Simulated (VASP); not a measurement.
Wanted: the native input for a VASP 6.6.1 run.

- Task: band structure
- Functional: SCAN
- Potentials or basis: VASP PAW PBE potentials, release 64 (Zn, Ti_sv)
- Cutoff: 520 eV
- k mesh: 5 × 5 × 5
- Occupations: fermi-dirac, width 0.05 eV
- Spin: no spin polarisation
- Further INCAR settings: ALGO = Normal; EDIFF = 1e-07; NBANDS = 32

The structure of TiZn3 lies in POSCAR:

```
TiZn3
1.0
    3.8808332200      0.0000000000      0.0000000000
    0.0000000000      3.8808332200      0.0000000000
    0.0000000000      0.0000000000      3.8808332200
Zn Ti
3 1
Direct
    0.5000000000      0.0000000000      0.5000000000
    0.5000000000      0.5000000000      0.0000000000
    0.0000000000      0.5000000000      0.5000000000
    0.0000000000      0.0000000000      0.0000000000
```

The cell comes from a database or a generator and needn't be the stable form of this composition.

One way to write it, as run:

INCAR

```
PREC = Accurate
ENCUT = 520
EDIFF = 1E-7
ISMEAR = -1
SIGMA = 0.05
LREAL = F
LASPH = T
NELM = 100
ALGO = Normal
ISIF = 2
LWAVE = F
LCHARG = F
LMAXMIX = 4
METAGGA = SCAN
LMIXTAU = T
NBANDS = 32
```

KPOINTS

```
Automatic mesh
0
Gamma
  5 5 5
```

KPOINTS_OPT

```
path GXMGRX,MR
15
line-mode
reciprocal
 0.0000000000  0.0000000000  0.0000000000  G
 0.0000000000  0.5000000000  0.0000000000  X

 0.0000000000  0.5000000000  0.0000000000  X
 0.5000000000  0.5000000000  0.0000000000  M

 0.5000000000  0.5000000000  0.0000000000  M
 0.0000000000  0.0000000000  0.0000000000  G

 0.0000000000  0.0000000000  0.0000000000  G
 0.5000000000  0.5000000000  0.5000000000  R

 0.5000000000  0.5000000000  0.5000000000  R
 0.0000000000  0.5000000000  0.0000000000  X

 0.5000000000  0.5000000000  0.0000000000  M
 0.5000000000  0.5000000000  0.5000000000  R
```

Potentials or basis: VASP PAW PBE potentials, release 64 (Zn, Ti_sv).

Launch:

```bash
$ cat potpaw_PBE.64/Zn/POTCAR potpaw_PBE.64/Ti_sv/POTCAR > POTCAR
$ mpirun -np 1 vasp_std > vasp.out
```

It gave:

```yaml
Pressure: -1.0 GPa
Band_gap_along_the_path: none (metal or under the smearing width)
```

Caveat: the PAW data sets were made with another functional, which shifts forces and pressure a little.

Wall time 5.3 min on 1 thread of Intel(R) Xeon(R) Platinum 8488C (Sapphire Rapids), on a shared host, peak memory 0.18 GiB.
